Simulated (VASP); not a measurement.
Input of a VASP 6.6.1 run:

Contents of POSCAR:

```
GaIr
1.0
    3.0040000000      0.0000000000      0.0000000000
    0.0000000000      3.0040000000      0.0225300000
    0.0000000000      0.0225300000      3.0040000000
Ga Ir
1 1
Direct
    0.0000000000      0.0000000000      0.0000000000
    0.5000000000      0.5000000000      0.5000000000
```

INCAR.step1

```
PREC     = Accurate       # precision mode
ENCUT    = 520            # plane-wave cutoff, eV
ISMEAR   = 0              # smearing method
SIGMA    = 0.15           # smearing width, eV
LREAL    = F              # projectors in reciprocal space
LASPH    = T              # aspherical terms in the spheres
NELM     = 80             # most SCF steps
NBANDS   = 18             # bands
GGA      = PE             # functional
ALGO     = Normal         # electronic algorithm
EDIFF    = 1E-4           # SCF threshold, eV
LWAVE    = T              # write WAVECAR
LCHARG   = F              # write CHGCAR
```

Contents of INCAR.step2:

```
PREC     = Accurate       # precision mode
ENCUT    = 520            # plane-wave cutoff, eV
EDIFF    = 1E-6           # SCF threshold, eV
ISMEAR   = 0              # smearing method
SIGMA    = 0.15           # smearing width, eV
LREAL    = F              # projectors in reciprocal space
LASPH    = T              # aspherical terms in the spheres
NELM     = 80             # most SCF steps
ALGO     = Normal         # electronic algorithm
ISIF     = 2              # what is computed and relaxed
LWAVE    = F              # write WAVECAR
LCHARG   = F              # write CHGCAR
METAGGA  = R2SCAN         # meta-GGA
LMIXTAU  = T            
NBANDS   = 18             # bands
ISTART   = 1
```

Contents of KPOINTS:

```
regular mesh
0
Gamma
  16 16 16
```

Potentials or basis: VASP PAW PBE potentials, release 64 (Ga_d, Ir).

Run with:

```console
$ cat potpaw_PBE.64/Ga_d/POTCAR potpaw_PBE.64/Ir/POTCAR > POTCAR
$ cp INCAR.step1 INCAR
$ mpirun -np 1 vasp_std > vasp.out
$ cp INCAR.step2 INCAR
$ mpirun -np 1 vasp_std > vasp.out
```

Task: Predict the pressure.

Result: 6.7 GPa.

Task: What does it give for the band gap on the k mesh?

Result: Zero (bands 11 and 12 overlap by 0.90 eV).

Stress tensor (GPa, compression positive):
```
 6.66  0.00  0.00
 0.00  6.68 -1.18
 0.00 -1.18  6.68
```

Caveat: the cell differs from its parent crystal (strain +0.0150 x Voigt [0, 0, 0, 1, 0, 0]); the cell stands under pressure; the PAW data sets were made with another functional, which shifts forces and pressure a little; spin-orbit coupling is left out, which moves the levels of the heavy elements.

The r2SCAN single point behind this (2 atoms in its input) needed 4.2 min (wall time) on one MPI rank of Intel Xeon 6975P-C (Granite Rapids). The host was shared with other jobs, which can slow a run.
